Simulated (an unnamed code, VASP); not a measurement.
**C (Graphite 3R) in two plane-wave programs**

Aim: how closely do two programs agree when they are given the same cell, functional and k mesh? The two relaxations start from unlike cells of this crystal (the structure described is the unnamed code's start), so only their ends are compared.

Method: plane waves, with VASP 6.6.1 beside it; LDA, in the unnamed code.

**1. Starting point**

The structure is trigonal, space group R-3m (No. 166). The conventional cell has a = 2.459 Å, b = 2.459 Å, c = 10.789 Å, α = 90.00°, β = 90.00°, γ = 120.00°. C has 3 C at 1.42 Å nearest.

**2. VASP: relaxation of cell and atoms, LDA**

The relaxed volume is the usual yardstick between codes: in a stiff, nearly cubic crystal its relative difference is about their pressure difference at one cell divided by the bulk modulus.

Lines of VASP's logs that name or quote its potential files are left out.

The input, INCAR:

```
SYSTEM = C
PREC = Accurate
ENCUT = 600
EDIFF = 1E-07
NELM = 120
ISMEAR = 0
SIGMA = 0.01
LREAL = .FALSE.
ALGO = Normal
GGA = CA
NBANDS = 10
LORBIT = 11
LWAVE = .FALSE.
LCHARG = .FALSE.
ISIF = 3
IBRION = 2
NSW = 80
EDIFFG = -0.005
LASPH = .TRUE.
GGA_COMPAT = .FALSE.
NELMIN = 4
EFERMI = MIDGAP
KPAR = 2
```

The input, POSCAR:

```
C
1.0
    1.2229174654      0.7060520590      3.3007630277
   -1.2229174654      0.7060520590      3.3007630277
    0.0000000000     -1.4121032052      3.3007630437
C
2
Direct
    0.8334056535      0.8334056535      0.8334062405
    0.1665941117      0.1665941117      0.1665942291
```

The input, KPOINTS:

```
Automatic mesh
0
Gamma
16 16 16
0 0 0
```

Potentials, in the order of the species: C (LDA family, release 64).

Launch:

```
> mpirun -np 2 vasp_std
```

Numbers of over 12 decimals in the logs are rounded to 6 here.

What it wrote:

```text
[banner, memory and clock lines left out]
running    2 mpi-ranks, on    1 nodes
 distrk:  each k-point on    1 cores,    2 groups
 distr:  one band on    1 cores,    1 groups

 POSCAR found type information on POSCAR C
 POSCAR found :  1 types and       2 ions
 LDA part: xc-table for (Slater(with rela. corr.)+CA(PZ))
 , standard interpolation
 POSCAR, INCAR and KPOINTS ok, starting setup
 FFT: planning ... GRIDC
 FFT: planning ... GRID_SOFT
 FFT: planning ... GRID
 WAVECAR not read
 entering main loop
       N       E                     dE             d eps       ncg     rms          rms(c)
DAV:   1     0.668711948696E+01    0.66871E+01   -0.50328E+03  8512   0.820E+02
DAV:   2    -0.209941143830E+02   -0.27681E+02   -0.26120E+02 11338   0.143E+02
DAV:   3    -0.216648705163E+02   -0.67076E+00   -0.66896E+00 10246   0.195E+01
DAV:   4    -0.216676949067E+02   -0.28244E-02   -0.28240E-02 10232   0.152E+00
DAV:   5    -0.216677056192E+02   -0.10713E-04   -0.10712E-04 10304   0.835E-02    0.664E+00
DAV:   6    -0.205684732974E+02    0.10992E+01   -0.10706E+00  9238   0.626E+00    0.375E+00
DAV:   7    -0.202307740679E+02    0.33770E+00   -0.10896E+00  9512   0.636E+00    0.103E+00
DAV:   8    -0.202306863960E+02    0.87672E-04   -0.22921E-02  9312   0.107E+00    0.160E-01
DAV:   9    -0.202301884196E+02    0.49798E-03   -0.11298E-03  9666   0.213E-01    0.673E-02
DAV:  10    -0.202301811452E+02    0.72744E-05   -0.10962E-04 10244   0.747E-02    0.296E-02
DAV:  11    -0.202301799263E+02    0.12189E-05   -0.38660E-06  9640   0.144E-02    0.434E-03
DAV:  12    -0.202301799330E+02   -0.66707E-08   -0.44508E-08  7478   0.187E-03
   1 F= -.20230180E+02 E0= -.20230180E+02  d E =-.202302E+02
 curvature:   0.00 expect dE= 0.000E+00 dE for cont linesearch  0.000E+00
 trial: gam= 0.00000 g(F)=  0.235E-05 g(S)=  0.112E-04 ort = 0.000E+00 (trialstep = 0.100E+01)
 search vector abs. value=  0.136E-04
 bond charge predicted
       N       E                     dE             d eps       ncg     rms          rms(c)
DAV:   1    -0.202301800310E+02   -0.10467E-06   -0.61517E-04  9132   0.205E-01    0.124E-02
DAV:   2    -0.202301760454E+02    0.39855E-05   -0.77545E-06 10416   0.225E-02    0.871E-03
DAV:   3    -0.202301739488E+02    0.20967E-05   -0.40998E-06  9502   0.124E-02    0.104E-03
DAV:   4    -0.202301739412E+02    0.75925E-08   -0.68704E-08  7206   0.213E-03
   2 F= -.20230174E+02 E0= -.20230174E+02  d E =0.599179E-05
 trial-energy change:    0.000006  1 .order    0.000006   -0.000014    0.000026
 step:   0.3452(harm=  0.3452)  dis= 0.00008  next Energy=   -20.230182 (dE=-0.234E-05)
 bond charge predicted
       N       E                     dE             d eps       ncg     rms          rms(c)
DAV:   1    -0.202301849466E+02   -0.10998E-04   -0.26341E-04  9122   0.134E-01    0.818E-03
DAV:   2    -0.202301832399E+02    0.17067E-05   -0.33066E-06 10456   0.147E-02    0.574E-03
DAV:   3    -0.202301823409E+02    0.89899E-06   -0.17523E-06  9494   0.810E-03    0.675E-04
DAV:   4    -0.202301823376E+02    0.32511E-08   -0.28693E-08  5102   0.139E-03
   3 F= -.20230182E+02 E0= -.20230182E+02  d E =-.240464E-05
 curvature:  -0.17 expect dE=-0.226E-06 dE for cont linesearch -0.241E-10
 trial: gam= 0.09339 g(F)=  0.417E-06 g(S)=  0.893E-06 ort = 0.435E-07 (trialstep = 0.869E+00)
 search vector abs. value=  0.144E-05
 reached required accuracy - stopping structural energy minimisation
```

OUTCAR, selected parts (step 2):

```text
ion  position               nearest neighbor table
   1  0.833  0.833  0.833-   2 1.41   2 1.41   2 1.41
   2  0.167  0.167  0.167-   1 1.41   1 1.41   1 1.41

  LATTYP: Found a trigonal (rhomboedric) cell.
 ALAT       =     3.5901355409
 COS(alpha) =     0.7679387414

 Subroutine GETGRP returns: Found 12 space group operations
 (whereof 12 operations were pure point group operations)

The static configuration has the point symmetry D_3d.

 Found    417 irreducible k-points:

   k-points           NKPTS =    417   k-points in BZ     NKDIM =    417   number of bands    NBANDS=     10

   dimension x,y,z NGX =    30 NGY =   30 NGZ =   30
   dimension x,y,z NGXF=    60 NGYF=   60 NGZF=   60

   ENCUT  =  600.0 eV  44.10 Ry    6.64 a.u.   7.17  7.17  7.17*2*pi/ulx,y,z

   NELECT =       8.0000    total number of electrons

 k-points in reciprocal lattice and weights: Automatic mesh
   0.00000000  0.00000000  0.00000000       0.000
   0.06250000 -0.00000000  0.00000000       0.001
   0.12500000 -0.00000000  0.00000000       0.001
   0.18750000  0.00000000 -0.00000000       0.001
   0.25000000 -0.00000000  0.00000000       0.001
   0.31250000  0.00000000 -0.00000000       0.001
   0.37500000  0.00000000 -0.00000000       0.001
   0.43750000  0.00000000  0.00000000       0.001
   0.50000000 -0.00000000  0.00000000       0.001
[...]
-0.43750000  0.50000000  0.43750000       0.001
   0.50000000  0.50000000  0.50000000       0.000

 average (electrostatic) potential at core
       1 -54.6610       2 -54.6610

 E-fermi :   4.9139

 k-point     1 :       0.0000    0.0000    0.0000
  band No.  band energies     occupation
      1     -14.7936      2.00000
      2      -1.7558      2.00000
      3       1.8663      2.00000
      4       1.8663      2.00000
      5       8.7866      0.00000
      6      13.3292      0.00000
      7      13.3292      0.00000
      8      16.3677      0.00000
      9      18.3376      0.00000
    ...

 k-point     2 :       0.0625   -0.0000    0.0000
  band No.  band energies     occupation
      1     -14.6980      2.00000
      2      -1.6597      2.00000
      3       1.4987      2.00000
      4       1.6670      2.00000
      5       8.9227      0.00000
      6      13.3872      0.00000
      7      13.7324      0.00000
      8      16.0333      0.00000
      9      18.4840      0.00000
    ...

 k-point     3 :       0.1250   -0.0000    0.0000
  band No.  band energies     occupation
      1     -14.4121      2.00000
      2      -1.3731      2.00000
      3       0.5038      2.00000
      4       1.1529      2.00000
      5       9.3308      0.00000
      6      13.4638      0.00000
      7      14.8517      0.00000
      8      15.1077      0.00000
      9      18.9459      0.00000
    ...

  Total       -0.0022568     -0.0022568     -0.0051801      0.0000000     -0.0000000      0.0000000
  in kB       -0.2114081     -0.2114081     -0.4852498      0.0000000     -0.0000000      0.0000000
  external PRESSURE =      -0.3026887 kB  Pullay stress =       0.0000000 kB

  energy-cutoff  :      600.00
  volume of cell :       17.10
      direct lattice vectors                 reciprocal lattice vectors
     1.223067937  0.706138934  3.300617243     0.408808035  0.236025421  0.100991189
    -1.223067937  0.706138934  3.300617243    -0.408808035  0.236025421  0.100991189
     0.000000000 -1.412276955  3.300617259     0.000000000 -0.472050839  0.100991255

 POSITION                                       TOTAL-FORCE (eV/Angst)
 -----------------------------------------------------------------------------------
      0.00000     -0.00000      8.25218         0.000000     -0.000000     -0.002079
      0.00000     -0.00000      1.64967        -0.000000      0.000000      0.002079
 -----------------------------------------------------------------------------------
    total drift:                                0.000000      0.000178     -0.000000

  FREE ENERGIE OF THE ION-ELECTRON SYSTEM (eV)
  ---------------------------------------------------
  free  energy   TOTEN  =       -20.2301823376 eV

  energy  without entropy=      -20.2301823376  energy(sigma->0) =      -20.23018234

 reached required accuracy - stopping structural energy minimisation

 total charge
# of ion       s       p       d       tot
------------------------------------------
    1        0.858   1.815   0.000   2.673
    2        0.858   1.815   0.000   2.673
--------------------------------------------------
tot          1.716   3.630   0.000   5.346

[... 3 further parts left out ...]
```

**3. The unnamed code: relaxation of cell and atoms, LDA**

The unnamed code runs on its default PAW (the set named soft_2) files.

Its own start cell and the same functional (in two slightly different forms) and mesh now go to the unnamed code, which takes its cutoff from its data sets.

The input, input.yaml:

```yaml
crystal:
  lattice:
    - [1.2294608039, 0.7098295261, 3.5964089689]
    - [-1.2294608039, 0.7098295261, 3.5964089689]
    - [0.0, -1.4196590521, 3.5964089689]
  atoms:
    - { symbol: C, position: [0.833365926, 0.833365926, 0.833365926] }
    - { symbol: C, position: [0.166634074, 0.166634074, 0.166634074] }
kpoints:
  mp_grid: { grid: [16, 16, 16] }
hamiltonian:
  xc: lda
scf:
  occupations: { method: fixed }
output:
  forces: true
  stress: true
  eigenvalues: true
relax:
  adjacent_minimum: "off"
  f_tol: 0.001
  max_steps: 60
  cell: { stress_tol: 0.01 }
```

Launch:

```
> dft run input.yaml --threads 4 --pin off --max-ram 7168MiB --backend cpu --events-out ev --progress --plain --runs-dir out
```

What it wrote:

```text
basis.fft_grid_basis auto: the FFT boxes are laid along the combinations [[1, 0, -1], [0, 1, -1], [0, 0, 1]] of the cell's own vectors, 2.459, 2.459 and 3.866 Å long. The dense box has 18×18×27 points. Along the cell's own vectors, as sized, it would have 27×27×27, 2.25 times as many. Of the 12 symmetry operations that the crystal satisfies within crystal.symmetry.tolerance (time reversal apart; of a slab, those that [...]
Engine: dft, aarch64-unknown-linux-gnu
Pseudopotentials: kind: paw
Pseudopotential: C, paw, valence charge 4, recommended cutoff 420 eV (normal), C.paw
Functional definition: SPW92
  exchange = slater_x
  correlation = pw_c
Crystal: 2 atoms, lattice volume = 18.832 Å³
Basis set: ecut = 420 eV, 367 PW (Γ), FFT grids on a1−a3, a2−a3, a3
Bands: 8, of which v1, the nominal top of the filled ones, is band 4 counted from 1 (3 counted from 0)
Symmetry: 12 space group operations
Space group: R-3m (ITA 166), of the structure as read, at distance tolerance 2.7e-5 Å
k-points: 417 of 4096
Non-local potential: C, projectors of the file, l = 0: 2, l = 1: 2, l = 2: 1
PAW form: soft (Blöchl's): semilocal exchange-correlation on the pseudo side does not see the compensation charge
PAW frozen core: C, regenerated for the run's functional, and the local potential with it (the file was generated under x = pbe(κ = 0.804, μ = 0.219515), c = pbe(β = 0.066725))
PAW one-centre angular grid: C, 110 points (default); XC on 64 Gauss nodes
Initial density: superposition of atomic densities (neutral atoms: chi_scale 0, normalization atom), corrected by the library's trained network
Initial wavefunctions: pseudopotential atomic-orbital guess
Functional: x = slater, c = lda
SCF iter   1: F=—  HF=-485.956664 eV  |F-HF|=—  |Δ(HF+E_count)|=         —  Δρ=6.07e-3  dr2=2.26e-3  ethr=1.77e-3  ⟨swp⟩=3.7  Hψ=18635  notcnv=0  defer=638
preconditioner: auto → none  [insulator: Δε(μ)=0.699 eV  Ē_g=18.050 eV  n_scr=2 (ndim 8)  ℏωp=24.2 eV  f_vac=0.060  ε∞_Penn≈2.8]
SCF iter   2: F=—  HF=-485.956414 eV  |F-HF|=—  |Δ(HF+E_count)|=   2.49e-4  Δρ=2.87e-3  dr2=4.98e-4  ethr=2.83e-5  ⟨swp⟩=2.4  Hψ=7684  notcnv=0  defer=826
SCF iter   3: F=—  HF=-485.956305 eV  |F-HF|=—  |Δ(HF+E_count)|=   1.09e-4  Δρ=1.09e-4  dr2=2.00e-6  ethr=6.23e-6  ⟨swp⟩=2.1  Hψ=4320  notcnv=0  defer=826
SCF iter   4: F=—  HF=-485.956306 eV  |F-HF|=—  |Δ(HF+E_count)|=   9.74e-7  Δρ=3.00e-5  dr2=1.68e-7  ethr=2.50e-8  ⟨swp⟩=2.0  Hψ=4951  notcnv=0  defer=3
iter 5 did not close the SCF: its close was put off for the readings that it lacked (scf_convergence_deferred on its scf_iter line)
SCF iter   5: F=-485.956306 eV  HF=-485.956306 eV  |F-HF|=8.73e-11  |Δ(HF+E_count)|=   7.36e-8  Δρ=4.80e-6  dr2=1.47e-9  ethr=2.10e-9  ⟨swp⟩=2.6  Hψ=4977  notcnv=0  defer=3
SCF iter   6: F=-485.956306 eV  HF=-485.956306 eV  |F-HF|=2.17e-11  |Δ(HF+E_count)|=  1.88e-10  Δρ=7.89e-7  dr2=6.43e-11  ethr=1.83e-11  ⟨swp⟩=3.7  Hψ=15605  notcnv=0
SCF 1 converged in 6 iterations: F = -485.956306 eV  dr2 = 6.43e-11
  greatest PAW one-centre occupation: 0.667 electrons in one spin orbital (limit 2), on the C atom at site 1 (counted from 0), in its partial waves of l = 0
relax step   1: F+E_penalty+E_count = -485.95630564 eV  Δ(F+E_penalty+E_count) = +0.000e0 eV  max|allowed force component| = 5.602e-3 eV/Å  Δτ_max = 0.0000 Å  P = -4.832 GPa  Ω = 18.832 Å³  (6 SCF iters, dr2 threshold 1.00e-7 eV, accepted)
[...]
relax step  11: F+E_penalty+E_count = -485.96725417 eV  Δ(F+E_penalty+E_count) = -3.528e-4 eV  max|allowed force component| = 6.250e-5 eV/Å  Δτ_max = 0.0000 Å  P = -0.004 GPa  Ω = 17.297 Å³  energy of the carried Pulay correction = +3.268e-4 eV  (4 SCF iters, dr2 threshold 4.33e-8 eV, accepted)
[...]
relax step  12: F+E_penalty+E_count = -485.96692132 eV  Δ(F+E_penalty+E_count) = +3.328e-4 eV  max|allowed force component| = 1.557e-4 eV/Å  Δτ_max = 0.0000 Å  P = -0.013 GPa  Ω = 17.297 Å³  stress off target by 3.22e-2 GPa  SCF on the basis re-selected at this cell (its energy is not comparable with the rows above)  (6 SCF iters)
[...]
relax step  13: F+E_penalty+E_count = -485.96700237 eV  Δ(F+E_penalty+E_count) = -8.105e-5 eV  max|allowed force component| = 4.198e-5 eV/Å  Δτ_max = 0.0000 Å  P = -0.000 GPa  Ω = 17.281 Å³  energy of the carried Pulay correction = +7.953e-5 eV  (4 SCF iters, dr2 threshold 2.59e-9 eV, accepted)
[...]
relax step  14: F+E_penalty+E_count = -485.96693867 eV  Δ(F+E_penalty+E_count) = +6.370e-5 eV  max|allowed force component| = 6.364e-5 eV/Å  Δτ_max = 0.0000 Å  P = -0.002 GPa  Ω = 17.281 Å³  stress off target by 7.37e-3 GPa  SCF on the basis re-selected at this cell (its energy is not comparable with the rows above)  (5 SCF iters)
basis re-selected at this cell: Δ(F+E_penalty+E_count) = +6.370e-5 eV, ΔP = -0.002 GPa vs the last step (what re-selecting the basis moved, of the pressure what is left beyond the Pulay correction that the steps carried, after the strain that the cell walked since its last selection, with what the two solves' SCF thresholds leave and, on support functions, any second-order correction that the steps lacked; it is no m [...]
SCF converged after 5 iterations
Free energy (F): -485.966939 eV
Harris-Foulkes:  -485.966939 eV  (|F-HF|=1.71e-13)
Internal energy: -485.966939 eV  (E = F + TS)
E sigma→0 (E₀):  -485.966939 eV
Fermi energy:    6.787075 eV
--- Per-component energies (eV) ---
  E_band       = -17.578860
  E_kinetic    = 183.075299
  E_local      = -307.922358  (includes V_loc(G=0)·N_el)
  E_nonlocal   = 57.147983
  E_hartree    = 92.095596
  E_xc         = -95.355344
  E_vxc        = -118.566642  (∫ρ·V_xc dr)
  E_paw        = -183.926150  (= ΣΔE_a)
  E_vpaw       = -15.504348  (= ΣTr[D̂ρ^β])
  E_aug_tail   = 0.000019  (compensation charges beyond the density's cutoff)
  E_ewald      = -231.207650
  E_core_change = 0.125665  (= ΣΔE_core)
  E_smearing   = -0.000000  (= −TS)
  E_closure    = -0.000000  (closes the sum)
  Σ components = -485.966939   (vs F -485.966939, Δ=0.00e0)
--- Forces (eV/Å), atoms counted from 1 ---
  atom   1  C     -0.00000000     0.00000000     0.00006364
  atom   2  C      0.00000000    -0.00000000    -0.00006364
  max |Σ_I F_I| component: 1.85e-17 eV/Å
--- Stress (GPa, compression-positive) ---
        0.000960      -0.000000      -0.000000
       -0.000000       0.000960      -0.000000
       -0.000000      -0.000000      -0.007368
  P = ⅓ Tr σ = -0.0018 GPa (-0.018 kbar)
--- Band table (eV; the first three rows and the last of 417) ---
  k-point 0: bands = ["-12.7012", "0.2523", "3.9605", "3.9605", "10.7828", "15.4472", "15.4472", "18.4671"]
  k-point 1: bands = ["-12.6058", "0.3494", "3.5927", "3.7608", "10.9187", "15.5054", "15.8506", "18.1351"]
  k-point 2: bands = ["-12.3205", "0.6399", "2.5951", "3.2437", "11.3261", "15.5791", "16.9695", "17.2103"]
  k-point 416: bands = ["-12.3717", "-1.8377", "3.9427", "3.9427", "15.3937", "15.3937", "17.1021", "18.6878"]
--- Relaxed structure (10 steps of the walk, 10 accepted, 4 SCFs on fresh bases) ---
  F+E_penalty+E_count = -485.96693867 eV   max|allowed force component| = 6.364e-5 eV/Å   (the final SCF, on the basis selected at the relaxed cell)
  cell:  # Å, volume = 17.2815 Å³
    - [1.222429, 0.705770, 3.338432]
    - [-1.222429, 0.705770, 3.338432]
    - [0, -1.411539, 3.338432]
  atoms:
    - { symbol: C, position: [0.833382, 0.833382, 0.833382] }
    - { symbol: C, position: [0.166618, 0.166618, 0.166618] }
```

The job ended after 19 s (4 threads of Arm Neoverse V1, shared host).

Reading the cycles: dr2 is the Hartree energy of the density residual (eV), the measure of convergence; HF is the Harris–Foulkes estimate of the energy, which meets the free energy F at convergence.

**4. Differences**

Known differences besides the potentials themselves: the two LDA forms differ slightly; fixed occupations in the unnamed code, narrow Gaussian smearing in VASP; the cutoff is 420 eV in the unnamed code and 600 eV in VASP; VASP's log shows a relativistic correction to its local exchange, the unnamed code's none; the unnamed code adds a Pulay correction to the stress that steers its cell, VASP none. Total energies have different zeros and are not compared.

Compared:

```tsv
quantity	unnamed code	VASP	difference
volume (Å³)	17.28	17.10	+1.04 %
edge a after relaxation, in the typed setting (Å)	3.625	3.590	+0.96 %
```

**5. Outcome**

| Item | Value |
| --- | --- |
| difference in volume (relaxation of cell and atoms, LDA) | 1.0 % |

In words: The difference in volume is 1.0 % (relaxation of cell and atoms, LDA), within the 1.2 % picked in this series as the mark of a large difference, as far as the stopping tolerances let one tell. 2 further pairs of this series are not shown here. How closely two codes agree says nothing of how well the functional describes the real material.

[Lines on the potential files, build, host, timing and source positions are cut from VASP's logs without a mark.]

[Logs are printed without paths, hosts, clocks, repeated set-up lines and the standing remarks that a program may print on its own settings, such as how far it seeks lower states.]

[Hosts, paths, dates, database ids (printed as entryN), source tags and the programs' standing remarks are cut or masked in the printed files.]

[VASP runs that did not converge can be left out without a line of their own.]
